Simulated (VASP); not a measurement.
# LuP (Fm-3m) in VASP: notebook

The runs below take LuP through single point, with PBEsol.

Program: VASP 6.6.1. These are calculated values, not measurements. Logs are shortened: lines on timing, memory, paths and dates and some standing lists are left out, and cuts for length are marked.

### Step 1. The cell of the first run

The structure is cubic, space group Fm-3m (No. 225). The conventional cell has a = 5.524 Å, b = 5.524 Å, c = 5.524 Å, α = 90.00°, β = 90.00°, γ = 90.00°. Within 3.6 Å of Lu (site symmetry m-3m) lie 6 P at 2.76 Å. P (site symmetry m-3m) has 6 Lu at 2.76 Å within 3.6 Å.

### Step 2. Single point, PBEsol

Input file INCAR:

```
PREC = Accurate ; ENCUT = 520
EDIFF = 1E-7 ; ISMEAR = -1
SIGMA = 0.1 ; LREAL = False
LASPH = True ; NELM = 80
ALGO = Normal ; ISIF = 2
LWAVE = False ; LCHARG = False
GGA = PS ; NBANDS = 22
```

Input file KPOINTS:

```
Automatic mesh
0
Gamma
  5 5 5
```

Input file POSCAR:

```
LuP
1.0
    0.0000000000      2.7618600000      2.7618600000
    2.7618600000      0.0000000000      2.7618600000
    2.7618600000      2.7618600000      0.0000000000
Lu P
1 1
Direct
    0.0000000000      0.0000000000      0.0000000000
    0.5000000000      0.5000000000      0.5000000000
```

Potentials or basis: VASP PAW PBE potentials, release 64 (Lu, P).

Run with:

```bash
$ cat potpaw_PBE.64/Lu/POTCAR potpaw_PBE.64/P/POTCAR > POTCAR
$ mpirun -np 1 vasp_std > vasp.out
```

OUTCAR:

```text
PREC = Accurate
   ENCUT = 520
   EDIFF = 1E-7
   ISMEAR = -1
   LREAL = False
   LASPH = True
   NELM = 80
   ISIF = 2
   GGA = PS

 ion  position               nearest neighbor table
   1  0.000  0.000  0.000-   2 2.76   2 2.76   2 2.76   2 2.76   2 2.76   2 2.76
   2  0.500  0.500  0.500-   1 2.76   1 2.76   1 2.76   1 2.76   1 2.76   1 2.76

  LATTYP: Found a face centered cubic cell.
 ALAT       =     5.5237200000

  Lattice vectors:

 A1 = (   0.0000000000,   2.7618600000,   2.7618600000)
 A2 = (   2.7618600000,   0.0000000000,   2.7618600000)
 A3 = (   2.7618600000,   2.7618600000,   0.0000000000)

Analysis of symmetry for initial positions (statically):
=====================================================================
 Subroutine PRICEL returns:
 Original cell was already a primitive cell.

 Routine SETGRP: Setting up the symmetry group for a
 face centered cubic supercell.

 Subroutine GETGRP returns: Found 48 space group operations
 (whereof 48 operations were pure point group operations)
 out of a pool of 48 trial point group operations.

The static configuration has the point symmetry O_h .

Analysis of symmetry for dynamics (positions and initial velocities):
=====================================================================
 Subroutine PRICEL returns:
 Original cell was already a primitive cell.

 Routine SETGRP: Setting up the symmetry group for a
 face centered cubic supercell.

 Subroutine GETGRP returns: Found 48 space group operations
 (whereof 48 operations were pure point group operations)
 out of a pool of 48 trial point group operations.

The dynamic configuration has the point symmetry O_h .

 Subroutine INISYM returns: Found 48 space group operations
 (whereof 48 operations are pure point group operations),
 and found     1 'primitive' translations

----------------------------------------------------------------------------------------

                                     Primitive cell

  volume of cell :      42.1342

  direct lattice vectors                    reciprocal lattice vectors
     0.000000000  2.761860000  2.761860000    -0.181037417  0.181037417  0.181037417
     2.761860000  0.000000000  2.761860000     0.181037417 -0.181037417  0.181037417
     2.761860000  2.761860000  0.000000000     0.181037417  0.181037417 -0.181037417

  length of vectors
     3.905859869  3.905859869  3.905859869     0.313566004  0.313566004  0.313566004

  position of ions in fractional coordinates (direct lattice)
     0.000000000  0.000000000  0.000000000
     0.500000000  0.500000000  0.500000000

  ion indices of the primitive-cell ions
   primitive index   ion index
                 1           1
                 2           2

----------------------------------------------------------------------------------------

 KPOINTS: Automatic mesh

Automatic generation of k-mesh.
 Grid dimensions read from file:
 generate k-points for:    5    5    5

 Generating k-lattice:

  Cartesian coordinates                     Fractional coordinates (reciprocal lattice)
    -0.036207483  0.036207483  0.036207483     0.200000000  0.000000000  0.000000000
     0.036207483 -0.036207483  0.036207483     0.000000000  0.200000000  0.000000000
     0.036207483  0.036207483 -0.036207483     0.000000000  0.000000000  0.200000000

  Length of vectors
     0.062713201  0.062713201  0.062713201

  Shift w.r.t. Gamma in fractional coordinates (k-lattice)
     0.000000000  0.000000000  0.000000000

 Subroutine IBZKPT returns following result:
 ===========================================

 Found     10 irreducible k-points:

 Following reciprocal coordinates:
            Coordinates               Weight
  0.000000  0.000000  0.000000      1.000000
  0.200000  0.000000  0.000000      8.000000
  0.400000  0.000000  0.000000      8.000000
  0.200000  0.200000  0.000000      6.000000
  0.400000  0.200000  0.000000     24.000000
 -0.400000  0.200000  0.000000     24.000000
 -0.200000  0.200000  0.000000     12.000000
  0.400000  0.400000  0.000000      6.000000
 -0.400000  0.400000  0.000000     12.000000
 -0.400000  0.400000  0.200000     24.000000
   k-points           NKPTS =     10   k-points in BZ     NKDIM =     10   number of bands    NBANDS=     22
   number of dos      NEDOS =    301   number of ions     NIONS =      2
   total plane-waves  NPLWV =  27000
   dimension x,y,z NGX =    30 NGY =   30 NGZ =   30
   dimension x,y,z NGXF=    60 NGYF=   60 NGZF=   60
   ions per type =               1   1
   NGX,Y,Z   is equivalent  to a cutoff of  12.77, 12.77, 12.77 a.u.
   NGXF,Y,Z  is equivalent  to a cutoff of  25.54, 25.54, 25.54 a.u.
 SYSTEM =  unknown system
   PREC   = accura    normal or accurate (medium, high low for compatibility)
   ISTART =      0    job   : 0-new  1-cont  2-samecut
   ICHARG =      2    charge: 1-file 2-atom 10-const
   ISPIN  =      1    spin polarized calculation?
   LNONCOLLINEAR =      F non collinear calculations
   LSORBIT =      F    spin-orbit coupling
   LASPH  =      T    aspherical Exc in radial PAW
   ENCUT  =  520.0 eV  38.22 Ry    6.18 a.u.   7.26  7.26  7.26*2*pi/ulx,y,z
   NELM   =     80;   NELMIN=  2; NELMDL= -5     # of ELM steps
   EDIFF  = 0.1E-06   stopping-criterion for ELM
   LREAL  =      F    real-space projection
   EDIFFG = 0.1E-05   stopping-criterion for IOM
   NSW    =      0    number of steps for IOM
   IBRION =     -1    ionic relax: 0-MD 1-quasi-New 2-CG
   NFREE  =      0    steps in history (QN), initial steepest desc. (CG)
   ISIF   =      2    stress and relaxation
   ISYM   =      2    0-nonsym 1-usesym 2-fastsym
   POTIM  = 0.5000    time-step for ionic-motion
   TEBEG  =    0.0;   TEEND  =   0.0 temperature during run
   PSTRESS=    0.0 pullay stress
   NELECT =      30.0000    total number of electrons
   NUPDOWN=      -1.0000    fix difference up-down
   EMIN   =  10.00;   EMAX   =-10.00  energy-range for DOS
   EFERMI =   0.00;   METHOD = LEGACY
   ISMEAR =    -1;   SIGMA  =   0.10  broadening in eV -4-tet -1-fermi 0-gaus
   EFERMI_NEDOS =   21; number of points for ismear=-14 and -15
   IALGO  =     38    algorithm
   IMIX   =      4    mixing-type and parameters
     AMIX     =   0.40;   BMIX     =  1.00
     AMIX_MAG =   1.60;   BMIX_MAG =  1.00
  volume/ion in A,a.u.               =      21.07       142.17
  Fermi-wavevector in a.u.,A,eV,Ry     =   1.461853  2.762501 29.075828  2.137013
  Thomas-Fermi vector in A             =   2.578135
   LORBIT       =      0    0 simple, 1 ext, 2 COOP (PROOUT), +10 PAW based schemes
   GGA     = PS    functional components
   LHFCALC =     F    Hartree Fock is set to
   AEXX    =    0.0000 exact exchange contribution
   IVDW    =     0    specifies the selected vdW correction
   LEPSILON=     F    determine dielectric tensor
   LRPA    =     F    only Hartree local field effects (RPA)
 non-spin polarized calculation
  energy-cutoff  :      520.00
  volume of cell :       42.13
 maximum number of plane-waves:      1149
 NGX is ok and might be reduce to    30
   NGX = 15   NGY = 15   NGZ = 15

 number of electron      29.9999995 magnetization

 Free energy of the ion-electron system (eV)
  ---------------------------------------------------
  ext. energy  EPLUGINS =         0.00000000
  ---------------------------------------------------
  free energy    TOTEN  =       -13.88311587 eV

  energy without entropy =      -13.86905147  energy(sigma->0) =      -13.87608367

 E-fermi :   3.7368     XC(G=0): -11.0931

 val. band max:        3.5746556947   @ k =   0.2000   0.2000   0.0000
 cond. band min:       4.6298723018   @ k =   0.0000   0.0000   0.0000
 fundamental gap:      1.0552166071
 Fermi energy:         3.7368487657

 k-point     1 :       0.0000    0.0000    0.0000
  band No.  band energies     occupation
      1     -51.6463      2.00000
      2     -22.2686      2.00000
      3     -22.2686      2.00000
      4     -22.2686      2.00000
      5      -7.0448      2.00000
      6      -0.4780      2.00000
[... 14 lines left out ...]
     21       8.2840      0.00000
     22      12.7231      0.00000

 k-point     2 :       0.2000    0.0000    0.0000
  band No.  band energies     occupation
      1     -51.6444      2.00000
      2     -22.3338      2.00000
      3     -22.2756      2.00000
      4     -22.2756      2.00000
      5      -6.5016      2.00000
      6      -0.5009      2.00000
[... 14 lines left out ...]
     21      10.3772      0.00000
     22      14.0110      0.00000

 k-point     3 :       0.4000    0.0000    0.0000
  band No.  band energies     occupation
      1     -51.6413      2.00000
      2     -22.4366      2.00000
      3     -22.2870      2.00000
      4     -22.2870      2.00000
      5      -5.3119      2.00000
      6      -0.7324      2.00000
[... 14 lines left out ...]
     21      11.3918      0.00000
     22      13.2991      0.00000

 k-point     4 :       0.2000    0.2000    0.0000
  band No.  band energies     occupation
      1     -51.6438      2.00000
      2     -22.3284      2.00000
      3     -22.2904      2.00000
      4     -22.2904      2.00000
      5      -6.3927      2.00000
      6      -0.4746      2.00000
[... 14 lines left out ...]
     21      12.1064      0.00000
     22      14.7917      0.00000

 k-point     5 :       0.4000    0.2000    0.0000
  band No.  band energies     occupation
      1     -51.6411      2.00000
      2     -22.4014      2.00000
      3     -22.3100      2.00000
      4     -22.3042      2.00000
      5      -5.6015      2.00000
      6      -0.4967      2.00000
[... 14 lines left out ...]
     21      10.8752      0.00000
     22      13.5573      0.00000

 k-point     6 :      -0.4000    0.2000    0.0000
  band No.  band energies     occupation
      1     -51.6401      2.00000
      2     -22.4267      2.00000
      3     -22.3326      2.00000
      4     -22.2980      2.00000
      5      -5.1208      2.00000
      6      -0.5529      2.00000
[... 14 lines left out ...]
     21      11.3779      0.00000
     22      13.6242      0.00000

 k-point     7 :      -0.2000    0.2000    0.0000
  band No.  band energies     occupation
      1     -51.6421      2.00000
      2     -22.3810      2.00000
      3     -22.3160      2.00000
      4     -22.2803      2.00000
      5      -5.8059      2.00000
      6      -0.5173      2.00000
[... 14 lines left out ...]
     21      11.6990      0.00000
     22      14.2144      0.00000

 k-point     8 :       0.4000    0.4000    0.0000
  band No.  band energies     occupation
      1     -51.6397      2.00000
      2     -22.4125      2.00000
      3     -22.3257      2.00000
      4     -22.3257      2.00000
      5      -5.6109      2.00000
      6      -0.4524      2.00000
[... 14 lines left out ...]
     21      10.9243      0.00000
     22      15.3192      0.00000

 k-point     9 :      -0.4000    0.4000    0.0000
  band No.  band energies     occupation
      1     -51.6391      2.00000
      2     -22.4079      2.00000
      3     -22.3602      2.00000
      4     -22.3219      2.00000
      5      -5.3528      2.00000
      6      -0.4610      2.00000
[... 14 lines left out ...]
     21      11.3103      0.00000
     22      13.9698      0.00000

 k-point    10 :      -0.4000    0.4000    0.2000
  band No.  band energies     occupation
      1     -51.6395      2.00000
      2     -22.3999      2.00000
      3     -22.3572      2.00000
      4     -22.3207      2.00000
      5      -5.2677      2.00000
      6      -0.4646      2.00000
[... 14 lines left out ...]
     21      11.8296      0.00000
     22      13.9141      0.00000

------------------------ aborting loop because EDIFF is reached ----------------------------------------

  FORCE on cell =-STRESS in cart. coord.  units (eV):
  Direction    XX          YY          ZZ          XY          YZ          ZX
  --------------------------------------------------------------------------------------
  -------------------------------------------------------------------------------------
  Total       -0.8846906     -0.8846906     -0.8846906      0.0000000      0.0000000      0.0000000
  in kB      -33.6408547    -33.6408547    -33.6408547      0.0000000      0.0000000      0.0000000
  external PRESSURE =     -33.6408547 kB  Pullay stress =       0.0000000 kB

 VOLUME and BASIS-vectors are now :
 -----------------------------------------------------------------------------
  energy-cutoff  :      520.00
  volume of cell :       42.13
      direct lattice vectors                 reciprocal lattice vectors
     0.000000000  2.761860000  2.761860000    -0.181037417  0.181037417  0.181037417
     2.761860000  0.000000000  2.761860000     0.181037417 -0.181037417  0.181037417
     2.761860000  2.761860000  0.000000000     0.181037417  0.181037417 -0.181037417

 POSITION                                       TOTAL-FORCE (eV/Angst)
 -----------------------------------------------------------------------------------
      0.00000      0.00000      0.00000         0.000000      0.000000      0.000000
      2.76186      2.76186      2.76186         0.000000      0.000000      0.000000
 -----------------------------------------------------------------------------------
    total drift:                               -0.000000      0.000000      0.000000

  FREE ENERGIE OF THE ION-ELECTRON SYSTEM (eV)
  ---------------------------------------------------
  free  energy   TOTEN  =       -13.8831158692 eV

  energy  without entropy=      -13.8690514692  energy(sigma->0) =      -13.87608367
```

Wall time 8.5 s (1 thread of Intel Xeon 6975P-C (Granite Rapids), shared host); peak memory 0.18 GiB.

What came out:

| Item | Value |
| --- | --- |
| Free energy | -13.8831 eV |
| Pressure | -3.4 GPa |
| Band gap on the k mesh | zero (band 15 reaches 4.63 eV, above the bottom of band 16 at 3.56 eV) |

Caveat: the k points lie up to 0.39 Å⁻¹ apart; the PAW data sets were made with another functional, which shifts forces and pressure a little; spin-orbit coupling is left out, which moves the levels of the heavy elements.

(Part 1 of 2 ends here.)
